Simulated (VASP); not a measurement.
# FeAs (Westerveldite) with PBEsol + U: from relaxation to properties

How well does PBEsol + U reproduce what experiment finds for FeAs (Westerveldite)? The cell is relaxed first, and properties follow on it. The steps: full relaxation (PBEsol + U), second relaxation, density, ELF and potential (PBEsol + U), bands along the symmetry lines (PBEsol + U), density of states (PBEsol + U), zone-centre phonons (PBEsol + U) and field gradients at the nuclei (PBEsol + U). The start is a cell from a database of measured crystal structures.

Main program and level: VASP 6.6.1; PBEsol, DFT+U (Fe d 3 eV), spin-polarised from a ferromagnetic start; plane waves and PAW (Fe, As).

Experimental background.

“Magnetic anisotropy and lattice dynamics in FeAs studied by M"ossbauer spectroscopy” (2013, arxiv:1306.4170) quotes from earlier work for FeAs, orthorhombic MnP-type (earlier literature sample, 300 K): lattice constant a (a, Pnma setting) 5.442 Å [literature value at room temperature]; lattice constant b (b, Pnma setting) 3.3727 Å [literature value at room temperature]; lattice constant c (c, Pnma setting) 6.0278 Å [literature value at room temperature].

“Elucidation of the helical spin structure of FeAs” (2017, arxiv:1702.07660) quotes from earlier work for FeAs, MnP-type (B31) orthorhombic (powder, earlier literature measurement): moment of Fe (ordered moment per Fe in the helical state) 0.5 μB [Literature value from early powder refinement assuming a simple helix, a model later …].

The database entry behind the starting cell differs from later determinations by our own check (old inner coordinates), so it need not match the best structure at ambient conditions.

## 1. The starting structure

Before any relaxation, the start is as follows. It takes space group Pnma (No. 62, orthorhombic). Conventional cell: a = 5.439 Å, b = 3.373 Å, c = 6.028 Å, α = 90.00°, β = 90.00°, γ = 90.00°. Fe has 6 As at 2.34 to 2.57 Å nearest. Nearest to As lie 6 Fe at 2.34 to 2.57 Å. Farther neighbours are not listed.

Structure file:

```xyz
8
Lattice="5.4390 0.0000 0.0000 0.0000 3.3730 0.0000 0.0000 0.0000 6.0280" Properties=species:S:1:pos:R:3 pbc="T T T"
Fe    5.3846    2.5297    1.1453
Fe    0.0544    0.8433    4.8827
Fe    2.7739    0.8433    4.1593
Fe    2.6651    2.5297    1.8687
As    4.3512    2.5297    3.4962
As    1.0878    0.8433    2.5318
As    3.8073    0.8433    0.4822
As    1.6317    2.5297    5.5458
```

## 2. Full relaxation (PBEsol + U)

The start need not lie at this functional's minimum. ISIF = 3 frees volume, shape and positions, and EDIFFG sets the threshold on forces and stress at which the search stops. PBEsol restores the gradient expansion of exchange and is tuned for the cells of solids. A Hubbard U penalises fractional filling of the localised shell, which semilocal functionals favour.

Contents of INCAR:

```
SYSTEM = FeAs
PREC = Accurate
ENCUT = 400
EDIFF = 1E-06
NELM = 100
ISMEAR = 0
SIGMA = 0.05
LREAL = .FALSE.
ALGO = Normal
GGA = PS
NBANDS = 45
ISPIN = 2
MAGMOM = 3 3 3 3 0 0 0 0
LDAU = .TRUE.
LDAUTYPE = 2
LDAUL = 2 -1
LDAUU = 3 0
LDAUJ = 0 0
LDAUPRINT = 1
LASPH = .TRUE.
LMAXMIX = 4
LORBIT = 11
LWAVE = .FALSE.
LCHARG = .FALSE.
KPAR = 4
IBRION = 2
NSW = 60
ISIF = 3
EDIFFG = -0.01
```

Contents of POSCAR:

```
FeAs
1.0
    5.4390000000      0.0000000000      0.0000000000
    0.0000000000      3.3730000000      0.0000000000
    0.0000000000      0.0000000000      6.0280000000
Fe As
4 4
Direct
    0.9900000000      0.7500000000      0.1900000000
    0.0100000000      0.2500000000      0.8100000000
    0.5100000000      0.2500000000      0.6900000000
    0.4900000000      0.7500000000      0.3100000000
    0.8000000000      0.7500000000      0.5800000000
    0.2000000000      0.2500000000      0.4200000000
    0.7000000000      0.2500000000      0.0800000000
    0.3000000000      0.7500000000      0.9200000000
```

Contents of KPOINTS:

```
Automatic mesh
0
Gamma
4 6 3
0 0 0
```

PAW data sets: Fe and As (PBE family, release 64).

Started as:

```
> mpirun -np 4 vasp_std
```

What it wrote:

```text
[banner, memory and clock lines left out]
running    4 mpi-ranks, on    1 nodes
 distrk:  each k-point on    1 cores,    4 groups
 distr:  one band on    1 cores,    1 groups

 POSCAR found type information on POSCAR FeAs
 POSCAR found :  2 types and       8 ions
|                                                                             |
|               ----> ADVICE to this user running VASP <----                  |
|                                                                             |
|     You enforced a specific xc type in the INCAR file but a different       |
|     [... a line on the potential file left out ...]
|     I HOPE YOU KNOW WHAT YOU ARE DOING!                                     |
|                                                                             |

 LDA part: xc-table for (Slater+PW92), standard interpolation
 POSCAR, INCAR and KPOINTS ok, starting setup
 FFT: planning ... GRIDC
 FFT: planning ... GRID_SOFT
 FFT: planning ... GRID
 WAVECAR not read
 entering main loop
       N       E                     dE             d eps       ncg     rms          rms(c)
DAV:   1     0.364409876418E+03    0.36441E+03   -0.17826E+04  4320   0.102E+03
DAV:   2    -0.178922303859E+02   -0.38230E+03   -0.35730E+03  4350   0.274E+02
DAV:   3    -0.506961611015E+02   -0.32804E+02   -0.30380E+02  4996   0.947E+01
DAV:   4    -0.517703715056E+02   -0.10742E+01   -0.10631E+01  5334   0.168E+01
DAV:   5    -0.517904053610E+02   -0.20034E-01   -0.20022E-01  5082   0.204E+00    0.284E+01
DAV:   6    -0.539101287112E+02   -0.21197E+01   -0.51868E+01  5356   0.978E+01    0.304E+01
DAV:   7    -0.467609463052E+02    0.71492E+01   -0.20748E+01  5044   0.671E+01    0.919E+00
DAV:   8    -0.470503977231E+02   -0.28945E+00   -0.20080E+00  5602   0.606E+00    0.516E+00
DAV:   9    -0.470275101837E+02    0.22888E-01   -0.32873E-01  5770   0.557E+00    0.161E+00
DAV:  10    -0.470591872610E+02   -0.31677E-01   -0.84611E-02  6030   0.190E+00    0.601E-01
DAV:  11    -0.470752538628E+02   -0.16067E-01   -0.28869E-02  5402   0.108E+00    0.373E-01
DAV:  12    -0.470803623125E+02   -0.51084E-02   -0.76315E-03  5371   0.462E-01    0.281E-01
DAV:  13    -0.470833937475E+02   -0.30314E-02   -0.54445E-03  6333   0.377E-01    0.191E-01
DAV:  14    -0.470848546634E+02   -0.14609E-02   -0.40766E-03  6522   0.330E-01    0.132E-01
DAV:  15    -0.470856829484E+02   -0.82828E-03   -0.29910E-03  6652   0.289E-01    0.735E-02
DAV:  16    -0.470862577070E+02   -0.57476E-03   -0.34403E-03  6537   0.285E-01    0.505E-02
DAV:  17    -0.470864315915E+02   -0.17388E-03   -0.66994E-04  5758   0.132E-01    0.314E-02
DAV:  18    -0.470865116362E+02   -0.80045E-04   -0.34553E-04  6568   0.827E-02    0.213E-02
DAV:  19    -0.470865622744E+02   -0.50638E-04   -0.36319E-04  6521   0.871E-02    0.157E-02
DAV:  20    -0.470865852698E+02   -0.22995E-04   -0.11199E-04  6098   0.511E-02    0.970E-03
DAV:  21    -0.470865949823E+02   -0.97125E-05   -0.49444E-05  4794   0.368E-02    0.557E-03
DAV:  22    -0.470865973513E+02   -0.23691E-05   -0.15330E-05  3939   0.195E-02    0.315E-03
DAV:  23    -0.470865979770E+02   -0.62564E-06   -0.23947E-06  2855   0.828E-03
   1 F= -.47086598E+02 E0= -.47083269E+02  d E =-.470866E+02  mag=     8.9319
 curvature:   0.00 expect dE= 0.000E+00 dE for cont linesearch  0.000E+00
 trial: gam= 0.00000 g(F)=  0.112E+00 g(S)=  0.305E+00 ort = 0.000E+00 (trialstep = 0.100E+01)
 search vector abs. value=  0.417E+00
 bond charge predicted
       N       E                     dE             d eps       ncg     rms          rms(c)
DAV:   1    -0.492053048964E+02   -0.21187E+01   -0.36886E+01  5153   0.591E+01    0.132E+01
DAV:   2    -0.498890407319E+02   -0.68374E+00   -0.17897E+01  5104   0.620E+01    0.161E+01
DAV:   3    -0.472787945747E+02    0.26102E+01   -0.43762E+00  5255   0.316E+01    0.303E+00
DAV:   4    -0.472500079924E+02    0.28787E-01   -0.53383E-01  6149   0.427E+00    0.158E+00
DAV:   5    -0.472211944888E+02    0.28814E-01   -0.11536E-01  5781   0.198E+00    0.620E-01
DAV:   6    -0.472222611084E+02   -0.10666E-02   -0.66078E-03  5623   0.884E-01    0.311E-01
DAV:   7    -0.472228708527E+02   -0.60974E-03   -0.31222E-03  6596   0.363E-01    0.176E-01
DAV:   8    -0.472237357800E+02   -0.86493E-03   -0.20545E-03  5869   0.261E-01    0.130E-01
DAV:   9    -0.472244728646E+02   -0.73708E-03   -0.13016E-03  6503   0.180E-01    0.130E-01
DAV:  10    -0.472240768757E+02    0.39599E-03   -0.36780E-04  5725   0.156E-01    0.126E-01
DAV:  11    -0.472230888081E+02    0.98807E-03   -0.19184E-03  6898   0.246E-01    0.127E-01
DAV:  12    -0.472209460793E+02    0.21427E-02   -0.10248E-02  6893   0.548E-01    0.138E-01
DAV:  13    -0.472181399267E+02    0.28062E-02   -0.17361E-02  6892   0.696E-01    0.164E-01
DAV:  14    -0.472238737837E+02   -0.57339E-02   -0.13663E-01  6911   0.200E+00    0.204E-01
DAV:  15    -0.472312030625E+02   -0.73293E-02   -0.55890E-02  6618   0.114E+00    0.362E-01
DAV:  16    -0.472269178938E+02    0.42852E-02   -0.23659E-02  6845   0.960E-01    0.178E-01
DAV:  17    -0.472305211691E+02   -0.36033E-02   -0.10222E-02  6693   0.602E-01    0.303E-01
DAV:  18    -0.472299917668E+02    0.52940E-03   -0.41287E-04  5769   0.157E-01    0.300E-01
DAV:  19    -0.472292868275E+02    0.70494E-03   -0.38086E-04  6693   0.102E-01    0.294E-01
DAV:  20    -0.472269000089E+02    0.23868E-02   -0.50530E-03  6765   0.375E-01    0.277E-01
DAV:  21    -0.472267694867E+02    0.13052E-03   -0.50131E-04  6209   0.117E-01    0.267E-01
DAV:  22    -0.472267465155E+02    0.22971E-04   -0.32656E-05  4801   0.321E-02    0.263E-01
DAV:  23    -0.472268971449E+02   -0.15063E-03   -0.22354E-05  4901   0.377E-02    0.263E-01
DAV:  24    -0.472243746871E+02    0.25225E-02   -0.96531E-03  6818   0.490E-01    0.260E-01
DAV:  25    -0.472177161830E+02    0.66585E-02   -0.60899E-02  6919   0.124E+00    0.332E-01
DAV:  26    -0.472191891848E+02   -0.14730E-02   -0.21457E-03  4679   0.275E-01    0.302E-01
DAV:  27    -0.472179979401E+02    0.11912E-02   -0.26312E-03  7528   0.265E-01    0.323E-01
DAV:  28    -0.472186523710E+02   -0.65443E-03   -0.38891E-04  6847   0.127E-01    0.320E-01
DAV:  29    -0.472193667680E+02   -0.71440E-03   -0.51910E-04  6676   0.133E-01    0.307E-01
DAV:  30    -0.472185841687E+02    0.78260E-03   -0.15014E-03  6953   0.229E-01    0.314E-01
[...]
DAV:  89    -0.472275470257E+02   -0.64906E-03   -0.67111E-04  6671   0.136E-01    0.222E-01
DAV:  90    -0.472274151891E+02    0.13184E-03   -0.62276E-05  5071   0.640E-02    0.221E-01
DAV:  91    -0.472274134517E+02    0.17374E-05   -0.11544E-05  5435   0.316E-02    0.232E-01
DAV:  92    -0.472288393461E+02   -0.14259E-02   -0.39381E-03  6826   0.360E-01    0.323E-01
DAV:  93    -0.472289480871E+02   -0.10874E-03   -0.15722E-04  4749   0.716E-02    0.325E-01
DAV:  94    -0.472281645161E+02    0.78357E-03   -0.64153E-04  6792   0.142E-01    0.299E-01
DAV:  95    -0.472272617170E+02    0.90280E-03   -0.10920E-03  6820   0.171E-01    0.275E-01
DAV:  96    -0.472273889413E+02   -0.12722E-03   -0.85063E-05  6077   0.748E-02    0.289E-01
DAV:  97    -0.472276868113E+02   -0.29787E-03   -0.41933E-04  6860   0.121E-01    0.329E-01
DAV:  98    -0.472271205011E+02    0.56631E-03   -0.42744E-04  6972   0.122E-01    0.313E-01
DAV:  99    -0.472269556946E+02    0.16481E-03   -0.54203E-05  6457   0.399E-02    0.311E-01
DAV: 100    -0.472268580587E+02    0.97636E-04   -0.20053E-05  3902   0.224E-02
|                                                                             |
|           W    W    AA    RRRRR   N    N  II  N    N   GGGG   !!!           |
|           W    W   A  A   R    R  NN   N  II  NN   N  G    G  !!!           |
|           W    W  A    A  R    R  N N  N  II  N N  N  G       !!!           |
|           W WW W  AAAAAA  RRRRR   N  N N  II  N  N N  G  GGG   !            |
|           WW  WW  A    A  R   R   N   NN  II  N   NN  G    G                |
|           W    W  A    A  R    R  N    N  II  N    N   GGGG   !!!           |
|                                                                             |
|     The electronic self-consistency was not achieved in the given           |
|     number of steps (NELM). The forces and other quantities evaluated       |
|     might not be reliable so examine the results carefully. If you find     |
|     spurious results, we suggest increasing NELM, if you were close to      |
|     convergence or switching to a different ALGO or adjusting the           |
|     density mixing parameters otherwise.                                    |
|                                                                             |

   2 F= -.47226858E+02 E0= -.47221964E+02  d E =-.140260E+00  mag=     9.6718
[... from here on, the cycles between the ionic steps are left out ...]
   3 F= -.47232264E+02 E0= -.47227946E+02  d E =-.145666E+00  mag=     9.3693
[...]
|     The electronic self-consistency was not achieved in the given           |
   4 F= -.47232032E+02 E0= -.47227962E+02  d E =-.145434E+00  mag=     9.3508
[...]
|     The electronic self-consistency was not achieved in the given           |
   5 F= -.47258415E+02 E0= -.47254426E+02  d E =-.263827E-01  mag=     9.4635
   6 F= -.47272924E+02 E0= -.47269983E+02  d E =-.408919E-01  mag=     9.4227
   7 F= -.47291061E+02 E0= -.47288334E+02  d E =-.181369E-01  mag=     9.6197
   8 F= -.47303615E+02 E0= -.47299905E+02  d E =-.306915E-01  mag=     9.8702
   9 F= -.47318122E+02 E0= -.47314884E+02  d E =-.145067E-01  mag=    10.1209
  10 F= -.47336340E+02 E0= -.47333794E+02  d E =-.327244E-01  mag=    10.4448
  11 F= -.47340397E+02 E0= -.47337940E+02  d E =-.405763E-02  mag=    10.4328
  12 F= -.47342223E+02 E0= -.47339773E+02  d E =-.588292E-02  mag=    10.4263
  13 F= -.47342253E+02 E0= -.47339804E+02  d E =-.591367E-02  mag=    10.4256
  14 F= -.47342949E+02 E0= -.47340752E+02  d E =-.695586E-03  mag=    10.4580
  15 F= -.47342950E+02 E0= -.47340757E+02  d E =-.696078E-03  mag=    10.4581
  16 F= -.47343158E+02 E0= -.47340976E+02  d E =-.208446E-03  mag=    10.4587
  17 F= -.47343203E+02 E0= -.47341029E+02  d E =-.253620E-03  mag=    10.4590
 curvature:  -1.69 expect dE=-0.130E-03 dE for cont linesearch -0.106E-10
 trial: gam= 0.19142 g(F)=  0.578E-04 g(S)=  0.194E-04 ort =-0.496E-07 (trialstep = 0.140E+01)
 search vector abs. value=  0.915E-04
 bond charge predicted
       N       E                     dE             d eps       ncg     rms          rms(c)
DAV:   1    -0.473431088574E+02    0.94133E-04   -0.28684E-02  4485   0.652E-01    0.122E-01
DAV:   2    -0.473432501259E+02   -0.14127E-03   -0.41335E-04  5600   0.153E-01    0.635E-02
DAV:   3    -0.473432769561E+02   -0.26830E-04   -0.69873E-05  5457   0.101E-01    0.276E-02
DAV:   4    -0.473432735366E+02    0.34194E-05   -0.84769E-06  5035   0.345E-02    0.143E-02
DAV:   5    -0.473432723863E+02    0.11503E-05   -0.30623E-06  3648   0.107E-02    0.442E-03
DAV:   6    -0.473432725645E+02   -0.17819E-06   -0.10198E-06  2514   0.880E-03
  18 F= -.47343273E+02 E0= -.47341095E+02  d E =-.694346E-04  mag=    10.4606
 trial-energy change:   -0.000069  1 .order   -0.000073   -0.000108   -0.000039
 step:   2.1850(harm=  2.1850)  dis= 0.00206  next Energy=   -47.343287 (dE=-0.844E-04)
 reached required accuracy - stopping structural energy minimisation
```

Elapsed: 25 min, on 4 MPI ranks of AMD EPYC 9R14 (Zen 4), shared host; peak memory 1.1 GiB.

Lines that name or quote the potential files are left out of all logs, and their timing lines are given in words.

(Part 1 of 9 ends here.)

[Lines on the potential files, build, host, timing and source positions are cut from VASP's logs without a mark.]

[Logs are printed without paths, hosts, clocks, repeated set-up lines and the standing remarks that a program may print on its own settings, such as how far it seeks lower states.]

[Hosts, paths, dates, database ids (printed as entryN), source tags and the programs' standing remarks are cut or masked in the printed files.]

[A measured line is paired with the nearest computed mode of its activity, which favours agreement.]

[In band tables of VASP the shares of atoms and orbitals are scaled to a sum of 1 inside the atoms' spheres.]
